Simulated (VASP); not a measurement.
# MoS₂: relaxation of the cell, by functional

MoS₂, P6_3/mmc (no. 194), 6 atoms in the cell.

| Functional | Volume (A^3) | Pressure left (GPa) | Ionic steps | SCF steps in all | Time (s) |
|---|---|---|---|---|---|
| TH-FL | 99.904 | -0.02 | 12 | 120 | 376 |
| Slater-Wigner | 106.433 | -0.02 | 5 | 52 | 170 |
| TM | 107.302 | -0.03 | 8 | 140 | 1705 |
| Slater-VWN | 102.059 | 0.01 | 11 | 100 | 308 |

## Input of the first row

INCAR:
```
SYSTEM = MoS2
  PREC = Accurate
  ENCUT = 600
  EDIFF = 1E-7
  ISMEAR = 0
  SIGMA = 0.02
  LREAL = .False.
  LASPH = .True.
  ALGO = Normal
  NELM = 100
  ISIF = 3
  LWAVE = .False.
  LCHARG = .False.
  IBRION = 2
  NSW = 40
  EDIFFG = -0.01
  GGA_COMPAT = .False.
  GGA = LIBXC
  LIBXC1 = GGA_XC_TH_FL
```

KPOINTS:
```
k-points
0
Gamma
  8 8 2
```

POSCAR:
```
MoS2
1.0
    3.1690000000      0.0000000000      0.0000000000
   -1.5845000000      2.7444345046      0.0000000000
    0.0000000000      0.0000000000     12.3240000000
Mo S
2 4
Direct
    0.6666666667      0.3333333333      0.7500000000
    0.3333333333      0.6666666667      0.2500000000
    0.6666666667      0.3333333333      0.3770000000
    0.3333333333      0.6666666667      0.8770000000
    0.6666666667      0.3333333333      0.1230000000
    0.3333333333      0.6666666667      0.6230000000
```

Commands:
```
cat potpaw_PBE.64/Mo_sv/POTCAR potpaw_PBE.64/S/POTCAR > POTCAR
mpirun -np 1 vasp_std > vasp.out
```

Changes of the last row against the first:
```
- LIBXC1 = GGA_XC_TH_FL
+ LIBXC1 = LDA_X
+ LIBXC2 = LDA_C_VWN
```

VASP 6.6.1 took 376 s on 1 core (Intel Xeon 6975P-C (Granite Rapids)), a shared host.
